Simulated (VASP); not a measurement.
# BaPdO3 (Pm-3m) in VASP: single point with PBEsol

Aim: the single point of BaPdO3 with PBEsol.

All numbers are computed with VASP 6.6.1; they aren't measurements. Logs are shortened: lines on timing, memory, paths and dates and some standing lists are left out, and cuts for length are marked.

## 1. The cell of the first run

Symmetry: Pm-3m, No. 221, cubic system. Conventional cell: a = 4.029 Å, b = 4.029 Å, c = 4.029 Å, α = 90.00°, β = 90.00°, γ = 90.00°. Within 3.8 Å of Ba (site symmetry m-3m) lie 12 O at 2.85 Å and 8 Pd at 3.49 Å. Within 2.7 Å of Pd (site symmetry m-3m) lie 6 O at 2.01 Å. Within 2.7 Å of O (site symmetry 4/mmm) lie 2 Pd at 2.01 Å.

## 2. Single point, PBEsol

INCAR

```
SYSTEM = BaPdO3
PREC = Accurate
ENCUT = 700
EDIFF = 1E-6
ISMEAR = -1
SIGMA = 0.02
LREAL = .False.
LASPH = .True.
NELM = 120
ALGO = Normal
ISIF = 2
LWAVE = .False.
LCHARG = .True.
GGA = PS
LELF = .True.
LVHAR = .True.
NBANDS = 31
GGA_COMPAT = .False.
```

KPOINTS

```
regular mesh
0
Gamma
  5 5 5
  0 0 0
```

POSCAR

```
BaPdO3
1.0
    4.0292138878      0.0000000000      0.0000000000
    0.0000000000      4.0292138878      0.0000000000
    0.0000000000      0.0000000000      4.0292138878
Ba Pd O
1 1 3
Direct
    0.0000000000      0.0000000000      0.0000000000
    0.5000000000      0.5000000000      0.5000000000
    0.0000000000      0.5000000000      0.5000000000
    0.5000000000      0.0000000000      0.5000000000
    0.5000000000      0.5000000000      0.0000000000
```

Potentials or basis: VASP PAW PBE potentials, release 64 (Ba_sv, Pd_sv_GW, O).

On the command line:

```bash
$ cat potpaw_PBE.64/Ba_sv/POTCAR potpaw_PBE.64/Pd_sv_GW/POTCAR potpaw_PBE.64/O/POTCAR > POTCAR
$ mpirun -np 1 vasp_std > vasp.out
```

OUTCAR:

```text
SYSTEM = BaPdO3
   PREC = Accurate
   ENCUT = 700
   EDIFF = 1E-6
   ISMEAR = -1
   LREAL = .False.
   LASPH = .True.
   NELM = 120
   ISIF = 2
   GGA = PS

 ion  position               nearest neighbor table
   1  0.000  0.000  0.000-   3 2.85   4 2.85   5 2.85   3 2.85   4 2.85   3 2.85   5 2.85   3 2.85
                             4 2.85   5 2.85   4 2.85   5 2.85   2 3.49   2 3.49   2 3.49   2 3.49
   2  0.500  0.500  0.500-   3 2.01   4 2.01   5 2.01   5 2.01   4 2.01   3 2.01   1 3.49   1 3.49
                             1 3.49   1 3.49   1 3.49   1 3.49   1 3.49   1 3.49
   3  0.000  0.500  0.500-   2 2.01   2 2.01   1 2.85   1 2.85   1 2.85   1 2.85
   4  0.500  0.000  0.500-   2 2.01   2 2.01   1 2.85   1 2.85   1 2.85   1 2.85
   5  0.500  0.500  0.000-   2 2.01   2 2.01   1 2.85   1 2.85   1 2.85   1 2.85

  LATTYP: Found a simple cubic cell.
 ALAT       =     4.0292138878

  Lattice vectors:

 A1 = (   4.0292138878,   0.0000000000,   0.0000000000)
 A2 = (   0.0000000000,   4.0292138878,   0.0000000000)
 A3 = (   0.0000000000,   0.0000000000,   4.0292138878)

Analysis of symmetry for initial positions (statically):
=====================================================================
 Subroutine PRICEL returns:
 Original cell was already a primitive cell.

 Routine SETGRP: Setting up the symmetry group for a
 simple cubic supercell.

 Subroutine GETGRP returns: Found 48 space group operations
 (whereof 48 operations were pure point group operations)
 out of a pool of 48 trial point group operations.

The static configuration has the point symmetry O_h .

Analysis of symmetry for dynamics (positions and initial velocities):
=====================================================================
 Subroutine PRICEL returns:
 Original cell was already a primitive cell.

 Routine SETGRP: Setting up the symmetry group for a
 simple cubic supercell.

 Subroutine GETGRP returns: Found 48 space group operations
 (whereof 48 operations were pure point group operations)
 out of a pool of 48 trial point group operations.

The dynamic configuration has the point symmetry O_h .

 Subroutine INISYM returns: Found 48 space group operations
 (whereof 48 operations are pure point group operations),
 and found     1 'primitive' translations

----------------------------------------------------------------------------------------

                                     Primitive cell

  volume of cell :      65.4125

  direct lattice vectors                    reciprocal lattice vectors
     4.029213888  0.000000000  0.000000000     0.248187371  0.000000000  0.000000000
     0.000000000  4.029213888  0.000000000     0.000000000  0.248187371  0.000000000
     0.000000000  0.000000000  4.029213888     0.000000000  0.000000000  0.248187371

  length of vectors
     4.029213888  4.029213888  4.029213888     0.248187371  0.248187371  0.248187371

  position of ions in fractional coordinates (direct lattice)
     0.000000000  0.000000000  0.000000000
     0.500000000  0.500000000  0.500000000
     0.000000000  0.500000000  0.500000000
     0.500000000  0.000000000  0.500000000
     0.500000000  0.500000000  0.000000000

  ion indices of the primitive-cell ions
   primitive index   ion index
                 1           1
                 2           2
                 3           3
                 4           4
                 5           5

----------------------------------------------------------------------------------------

 KPOINTS: regular mesh

Automatic generation of k-mesh.
 Grid dimensions read from file:
 generate k-points for:    5    5    5

 Generating k-lattice:

  Cartesian coordinates                     Fractional coordinates (reciprocal lattice)
     0.049637474  0.000000000  0.000000000     0.200000000  0.000000000  0.000000000
     0.000000000  0.049637474  0.000000000     0.000000000  0.200000000  0.000000000
     0.000000000  0.000000000  0.049637474     0.000000000  0.000000000  0.200000000

  Length of vectors
     0.049637474  0.049637474  0.049637474

  Shift w.r.t. Gamma in fractional coordinates (k-lattice)
     0.000000000  0.000000000  0.000000000

 Subroutine IBZKPT returns following result:
 ===========================================

 Found     10 irreducible k-points:

 Following reciprocal coordinates:
            Coordinates               Weight
  0.000000  0.000000  0.000000      1.000000
  0.200000  0.000000  0.000000      6.000000
  0.400000  0.000000  0.000000      6.000000
  0.200000  0.200000  0.000000     12.000000
  0.400000  0.200000  0.000000     24.000000
  0.400000  0.400000  0.000000     12.000000
  0.200000  0.200000  0.200000      8.000000
  0.400000  0.200000  0.200000     24.000000
  0.400000  0.400000  0.200000     24.000000
  0.400000  0.400000  0.400000      8.000000
   k-points           NKPTS =     10   k-points in BZ     NKDIM =     10   number of bands    NBANDS=     31
   number of dos      NEDOS =    301   number of ions     NIONS =      5
   total plane-waves  NPLWV =  46656
   dimension x,y,z NGX =    36 NGY =   36 NGZ =   36
   dimension x,y,z NGXF=    72 NGYF=   72 NGZF=   72
   ions per type =               1   1   3
   NGX,Y,Z   is equivalent  to a cutoff of  14.85, 14.85, 14.85 a.u.
   NGXF,Y,Z  is equivalent  to a cutoff of  29.71, 29.71, 29.71 a.u.
 SYSTEM =  BaPdO3
   PREC   = accura    normal or accurate (medium, high low for compatibility)
   ISTART =      0    job   : 0-new  1-cont  2-samecut
   ICHARG =      2    charge: 1-file 2-atom 10-const
   ISPIN  =      1    spin polarized calculation?
   LNONCOLLINEAR =      F non collinear calculations
   LSORBIT =      F    spin-orbit coupling
   LASPH  =      T    aspherical Exc in radial PAW
   ENCUT  =  700.0 eV  51.45 Ry    7.17 a.u.   8.69  8.69  8.69*2*pi/ulx,y,z
   NELM   =    120;   NELMIN=  2; NELMDL= -5     # of ELM steps
   EDIFF  = 0.1E-05   stopping-criterion for ELM
   LREAL  =      F    real-space projection
   EDIFFG = 0.1E-04   stopping-criterion for IOM
   NSW    =      0    number of steps for IOM
   IBRION =     -1    ionic relax: 0-MD 1-quasi-New 2-CG
   NFREE  =      0    steps in history (QN), initial steepest desc. (CG)
   ISIF   =      2    stress and relaxation
   ISYM   =      2    0-nonsym 1-usesym 2-fastsym
   POTIM  = 0.5000    time-step for ionic-motion
   TEBEG  =    0.0;   TEEND  =   0.0 temperature during run
   PSTRESS=    0.0 pullay stress
   NELECT =      46.0000    total number of electrons
   NUPDOWN=      -1.0000    fix difference up-down
   EMIN   =  10.00;   EMAX   =-10.00  energy-range for DOS
   EFERMI =   0.00;   METHOD = LEGACY
   ISMEAR =    -1;   SIGMA  =   0.02  broadening in eV -4-tet -1-fermi 0-gaus
   EFERMI_NEDOS =   21; number of points for ismear=-14 and -15
   IALGO  =     38    algorithm
   IMIX   =      4    mixing-type and parameters
     AMIX     =   0.40;   BMIX     =  1.00
     AMIX_MAG =   1.60;   BMIX_MAG =  1.00
  volume/ion in A,a.u.               =      13.08        88.29
  Fermi-wavevector in a.u.,A,eV,Ry     =   1.455818  2.751097 28.836275  2.119406
  Thomas-Fermi vector in A             =   2.572808
   LORBIT       =      0    0 simple, 1 ext, 2 COOP (PROOUT), +10 PAW based schemes
   GGA     = PS    functional components
   LHFCALC =     F    Hartree Fock is set to
   AEXX    =    0.0000 exact exchange contribution
   IVDW    =     0    specifies the selected vdW correction
   LEPSILON=     F    determine dielectric tensor
   LRPA    =     F    only Hartree local field effects (RPA)
 non-spin polarized calculation
  energy-cutoff  :      700.00
  volume of cell :       65.41
 maximum number of plane-waves:      2777
 NGX is ok and might be reduce to    36
   NGX = 17   NGY = 17   NGZ = 17

 number of electron      45.9999999 magnetization

 Free energy of the ion-electron system (eV)
  ---------------------------------------------------
  ext. energy  EPLUGINS =         0.00000000
  ---------------------------------------------------
  free energy    TOTEN  =       -29.18506969 eV

  energy without entropy =      -29.16618201  energy(sigma->0) =      -29.17562585

 E-fermi :   3.7289     XC(G=0): -11.7245

 val. band max:        3.7155907498   @ k =   0.4000   0.4000   0.2000
 cond. band min:       3.7426523770   @ k =   0.4000   0.0000   0.0000
 fundamental gap:      0.0270616272
 Fermi energy:         3.7289378182

 k-point     1 :       0.0000    0.0000    0.0000
  band No.  band energies     occupation
      1     -81.7291      2.00000
      2     -47.4265      2.00000
      3     -47.4265      2.00000
      4     -47.4265      2.00000
      5     -21.2974      2.00000
      6     -13.8518      2.00000
[... 23 lines left out ...]
     30      11.7330      0.00000
     31      11.7330      0.00000

 k-point     2 :       0.2000    0.0000    0.0000
  band No.  band energies     occupation
      1     -81.7291      2.00000
      2     -47.4278      2.00000
      3     -47.4264      2.00000
      4     -47.4264      2.00000
      5     -21.2597      2.00000
      6     -13.8694      2.00000
[... 23 lines left out ...]
     30      12.1636      0.00000
     31      12.1636      0.00000

 k-point     3 :       0.4000    0.0000    0.0000
  band No.  band energies     occupation
      1     -81.7290      2.00000
      2     -47.4300      2.00000
      3     -47.4263      2.00000
      4     -47.4263      2.00000
      5     -21.1970      2.00000
      6     -13.9850      2.00000
[... 23 lines left out ...]
     30      12.8072      0.00000
     31      13.2003      0.00000

 k-point     4 :       0.2000    0.2000    0.0000
  band No.  band energies     occupation
      1     -81.7290      2.00000
      2     -47.4278      2.00000
      3     -47.4278      2.00000
      4     -47.4264      2.00000
      5     -21.2255      2.00000
      6     -13.8202      2.00000
[... 23 lines left out ...]
     30      12.2093      0.00000
     31      12.6223      0.00000

 k-point     5 :       0.4000    0.2000    0.0000
  band No.  band energies     occupation
      1     -81.7290      2.00000
      2     -47.4299      2.00000
      3     -47.4276      2.00000
      4     -47.4263      2.00000
      5     -21.1689      2.00000
      6     -13.8349      2.00000
[... 23 lines left out ...]
     30      12.8611      0.00000
     31      13.9213      0.00000

 k-point     6 :       0.4000    0.4000    0.0000
  band No.  band energies     occupation
      1     -81.7290      2.00000
      2     -47.4298      2.00000
      3     -47.4298      2.00000
      4     -47.4261      2.00000
      5     -21.1227      2.00000
      6     -13.5745      2.00000
[... 23 lines left out ...]
     30      13.1460      0.00000
     31      14.8286      0.00000

 k-point     7 :       0.2000    0.2000    0.2000
  band No.  band energies     occupation
      1     -81.7290      2.00000
      2     -47.4277      2.00000
      3     -47.4277      2.00000
      4     -47.4277      2.00000
      5     -21.1944      2.00000
      6     -13.7353      2.00000
[... 23 lines left out ...]
     30      12.3358      0.00000
     31      13.2245      0.00000

 k-point     8 :       0.4000    0.2000    0.2000
  band No.  band energies     occupation
      1     -81.7290      2.00000
      2     -47.4298      2.00000
      3     -47.4276      2.00000
      4     -47.4276      2.00000
      5     -21.1429      2.00000
      6     -13.6809      2.00000
[... 23 lines left out ...]
     30      12.6299      0.00000
     31      14.7054      0.00000

 k-point     9 :       0.4000    0.4000    0.2000
  band No.  band energies     occupation
      1     -81.7289      2.00000
      2     -47.4297      2.00000
      3     -47.4297      2.00000
      4     -47.4275      2.00000
      5     -21.1001      2.00000
      6     -13.4112      2.00000
[... 23 lines left out ...]
     30      13.3446      0.00000
     31      15.6686      0.00000

 k-point    10 :       0.4000    0.4000    0.4000
  band No.  band energies     occupation
      1     -81.7289      2.00000
      2     -47.4296      2.00000
      3     -47.4296      2.00000
      4     -47.4296      2.00000
      5     -21.0631      2.00000
      6     -13.1185      2.00000
[... 23 lines left out ...]
     30      13.1957      0.00000
     31      15.6671      0.00000

------------------------ aborting loop because EDIFF is reached ----------------------------------------

  FORCE on cell =-STRESS in cart. coord.  units (eV):
  Direction    XX          YY          ZZ          XY          YZ          ZX
  --------------------------------------------------------------------------------------
  -------------------------------------------------------------------------------------
  Total        0.6083204      0.6083204      0.6083204     -0.0000000      0.0000000      0.0000000
  in kB       14.8998543     14.8998543     14.8998543     -0.0000000      0.0000000      0.0000000
  external PRESSURE =      14.8998543 kB  Pullay stress =       0.0000000 kB

 VOLUME and BASIS-vectors are now :
 -----------------------------------------------------------------------------
  energy-cutoff  :      700.00
  volume of cell :       65.41
      direct lattice vectors                 reciprocal lattice vectors
     4.029213888  0.000000000  0.000000000     0.248187371  0.000000000  0.000000000
     0.000000000  4.029213888  0.000000000     0.000000000  0.248187371  0.000000000
     0.000000000  0.000000000  4.029213888     0.000000000  0.000000000  0.248187371

 POSITION                                       TOTAL-FORCE (eV/Angst)
 -----------------------------------------------------------------------------------
      0.00000      0.00000      0.00000         0.000000      0.000000      0.000000
      2.01461      2.01461      2.01461         0.000000      0.000000      0.000000
      0.00000      2.01461      2.01461         0.000000      0.000000      0.000000
      2.01461      0.00000      2.01461         0.000000      0.000000      0.000000
      2.01461      2.01461      0.00000         0.000000      0.000000      0.000000
 -----------------------------------------------------------------------------------
    total drift:                                0.000000      0.000000      0.000000

  FREE ENERGIE OF THE ION-ELECTRON SYSTEM (eV)
  ---------------------------------------------------
  free  energy   TOTEN  =       -29.1850696921 eV

  energy  without entropy=      -29.1661820061  energy(sigma->0) =      -29.17562585
```

Wall time 22 s (1 thread of Intel Xeon 6975P-C (Granite Rapids), shared host); peak memory 0.23 GiB.

What came out:

```
Free energy            : -29.1851 eV
Pressure               : 1.5 GPa
Band gap on the k mesh : zero (bands 23 and 24 overlap by 1.12 eV)
```

Caveat: the PAW data sets were made with another functional, which shifts forces and pressure a little; spin-orbit coupling is left out, which moves the levels of the heavy elements.

The gap in the log of VASP goes by the Fermi energy; the results here count the filled bands.